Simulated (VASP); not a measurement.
# TaTiSe4 (Cmmm) in VASP: a series of runs, part 2 of 2

VASP 6.6.1.

## Step 3: Relaxation of cell and atoms, PBE

Input file INCAR:

```
PREC = Accurate ; ENCUT = 500
EDIFF = 1E-7 ; ISMEAR = 0
SIGMA = 0.1 ; LREAL = F
LASPH = T ; NELM = 120
ALGO = Normal ; ISIF = 3
LWAVE = F ; LCHARG = F
GGA = PE ; IBRION = 2
NSW = 100 ; EDIFFG = -0.01
GGA_COMPAT = F ; NELMIN = 4
```

Input file KPOINTS:

```
Automatic mesh
0
Gamma
  6 6 10
```

Input file POSCAR:

```
TaTiSe4
1.0
    4.4187624984     -4.5035647479      0.0000000000
    4.4187624984      4.5035647479      0.0000000000
    0.0000000000      0.0000000000      3.5255394606
Ti Ta Se
1 1 4
Direct
    0.0000000000      0.0000000000      0.0000000000
    0.5000000000      0.5000000000      0.5000000000
    0.2957835672      0.7042164328      0.0000000000
    0.7984887030      0.7984887030      0.5000000000
    0.2015112970      0.2015112970      0.5000000000
    0.7042164328      0.2957835672      0.0000000000
```

Potentials or basis: VASP PAW PBE potentials, release 64 (Ti_sv, Ta_pv, Se).

Command:

```sh
$ cat potpaw_PBE.64/Ti_sv/POTCAR potpaw_PBE.64/Ta_pv/POTCAR potpaw_PBE.64/Se/POTCAR > POTCAR
$ mpirun -np 1 vasp_std > vasp.out
```

OUTCAR:

```text
PREC = Accurate
   ENCUT = 500
   EDIFF = 1E-7
   ISMEAR = 0
   LREAL = F
   LASPH = T
   NELM = 120
   ISIF = 3
   GGA = PE
   IBRION = 2
   NSW = 100
   EDIFFG = -0.01
   NELMIN = 4

 ion  position               nearest neighbor table
   1  0.000  0.000  0.000-   4 2.51   5 2.51   4 2.51   5 2.51   3 2.66   6 2.66
   2  0.500  0.500  0.500-   3 2.55   6 2.55   3 2.55   6 2.55   5 2.64   4 2.64
   3  0.296  0.704  0.000-   2 2.55   2 2.55   1 2.66
   4  0.798  0.798  0.500-   1 2.51   1 2.51   2 2.64
   5  0.202  0.202  0.500-   1 2.51   1 2.51   2 2.64
   6  0.704  0.296  0.000-   2 2.55   2 2.55   1 2.66

  LATTYP: Found a base centered orthorhombic cell.
 ALAT       =     8.8375249968
 B/A-ratio  =     1.0191914025
 C/A-ratio  =     0.3989283721

  Lattice vectors:

 A1 = (   4.4187624984,  -4.5035647479,   0.0000000000)
 A2 = (   4.4187624984,   4.5035647479,   0.0000000000)
 A3 = (   0.0000000000,   0.0000000000,   3.5255394606)

Analysis of symmetry for initial positions (statically):
=====================================================================
[... 236 lines left out ...]
 fundamental gap:      0.0123229421
 Fermi energy:         4.2218672365

 k-point     1 :       0.0000    0.0000    0.0000
  band No.  band energies     occupation
      1     -53.5300      2.00000
      2     -31.3985      2.00000
      3     -31.3473      2.00000
      4     -31.2004      2.00000
      5     -29.8398      2.00000
      6     -29.8093      2.00000
[... 733 lines left out ...]
     27       4.7996      0.00000
     28       5.8302      0.00000

 [... further k-points ...]

------------------------ aborting loop because EDIFF is reached ----------------------------------------

  FORCE on cell =-STRESS in cart. coord.  units (eV):
  Direction    XX          YY          ZZ          XY          YZ          ZX
  --------------------------------------------------------------------------------------
  -------------------------------------------------------------------------------------
  Total        0.0575177      0.0378633      0.0151483      0.0000000      0.0000000      0.0000000
  in kB        0.6571196      0.4325741      0.1730640      0.0000000      0.0000000      0.0000000
  external PRESSURE =       0.4209192 kB  Pullay stress =       0.0000000 kB

 VOLUME and BASIS-vectors are now :
 -----------------------------------------------------------------------------
  energy-cutoff  :      500.00
  volume of cell :      140.24
      direct lattice vectors                 reciprocal lattice vectors
     4.415124503 -4.507233014  0.000000000     0.113247090 -0.110932805  0.000000000
     4.415124503  4.507233014  0.000000000     0.113247090  0.110932805  0.000000000
     0.000000000  0.000000000  3.523587202     0.000000000  0.000000000  0.283801689

 POSITION                                       TOTAL-FORCE (eV/Angst)
 -----------------------------------------------------------------------------------
      0.00000      0.00000      3.52359        -0.000000      0.000000      0.000000
      4.41512      0.00000      1.76179        -0.000000     -0.000000      0.000000
      4.41512      1.84020      3.52359        -0.000000     -0.005845     -0.000000
      7.05087      0.00000      1.76179        -0.002604      0.000000     -0.000000
      1.77938      0.00000      1.76179         0.002604      0.000000      0.000000
      4.41512     -1.84020      0.00000        -0.000000      0.005845      0.000000
 -----------------------------------------------------------------------------------
    total drift:                                0.000000     -0.000000      0.000000

  FREE ENERGIE OF THE ION-ELECTRON SYSTEM (eV)
  ---------------------------------------------------
  free  energy   TOTEN  =       -38.4606092343 eV

  energy  without entropy=      -38.4430132252  energy(sigma->0) =      -38.45181123

 reached required accuracy - stopping structural energy minimisation
```

OSZICAR:

```text
N       E                     dE             d eps       ncg     rms          rms(c)
DAV:   1     0.421978610793E+03    0.42198E+03   -0.21518E+04  4424   0.152E+03
[... 20 lines left out ...]
DAV:   3    -0.384607170007E+02    0.52845E-04   -0.77196E-04  6344   0.176E-01    0.787E-02
DAV:   4    -0.384606118399E+02    0.10516E-03   -0.63629E-04  6984   0.158E-01    0.207E-02
DAV:   5    -0.384606079230E+02    0.39169E-05   -0.46584E-05  5744   0.376E-02    0.110E-02
DAV:   6    -0.384606084227E+02   -0.49969E-06   -0.68476E-06  6024   0.120E-02    0.679E-03
DAV:   7    -0.384606088831E+02   -0.46043E-06   -0.11087E-06  6540   0.535E-03    0.449E-03
DAV:   8    -0.384606092505E+02   -0.36740E-06   -0.51473E-07  5740   0.524E-03    0.595E-04
DAV:   9    -0.384606092343E+02    0.16214E-07   -0.37377E-08  2868   0.139E-03
   2 F= -.38460609E+02 E0= -.38451811E+02  d E =-.107000E-03
```

It took 5.3 min on 1 thread of Intel Xeon 6975P-C (Granite Rapids), shared host; peak memory 0.47 GiB.

What came out:

```
Free energy                           : -38.4606 eV
Relaxed volume                        : 23.37 Å³/atom
Relaxed cell                          : a = 6.309 Å, b = 6.309 Å, c = 3.524 Å, α = 90.00°, β = 90.00°, γ = 91.18°
Space group after relaxing (to 0.1 Å) : Cmmm (No. 65)
Energy gained by relaxing             : 0.0 meV/atom
Ionic steps                           : 2
Pressure after relaxing               : 0.0 GPa
Largest force after relaxing          : 0.006 eV/Å
Band gap on the k mesh                : zero (an odd number of electrons rules out a gap without spin polarisation)
```

Forces on the atoms (eV/Å):
```
Ti   0.000  0.000  0.000
Ta   0.000  0.000  0.000
Se   0.000 -0.006  0.000
Se  -0.003  0.000  0.000
Se   0.003  0.000  0.000
Se   0.000  0.006  0.000
```

Step by step:
| step | energy change (eV) | largest force (eV/Å) | pressure (GPa) | volume (Å³) |
| --- | --- | --- | --- | --- |
| 1 | 0.0000 | 0.0145 | -0.03 | 140.32 |
| 2 | -0.0001 | 0.0058 | 0.04 | 140.24 |

Final structure:
```
Ti Ta Se
1.0
     4.41512   -4.50723    0.00000
     4.41512    4.50723    0.00000
     0.00000    0.00000    3.52359
Ti Ta Se
1 1 4
Cartesian
  0.0000 0.0000 3.5236
  4.4151 0.0000 1.7618
  4.4151 1.8402 3.5236
  7.0509 0.0000 1.7618
  1.7794 0.0000 1.7618
  4.4151 -1.8402 0.0000
```

Caveat: spin-orbit coupling is left out, which moves the levels of the heavy elements.
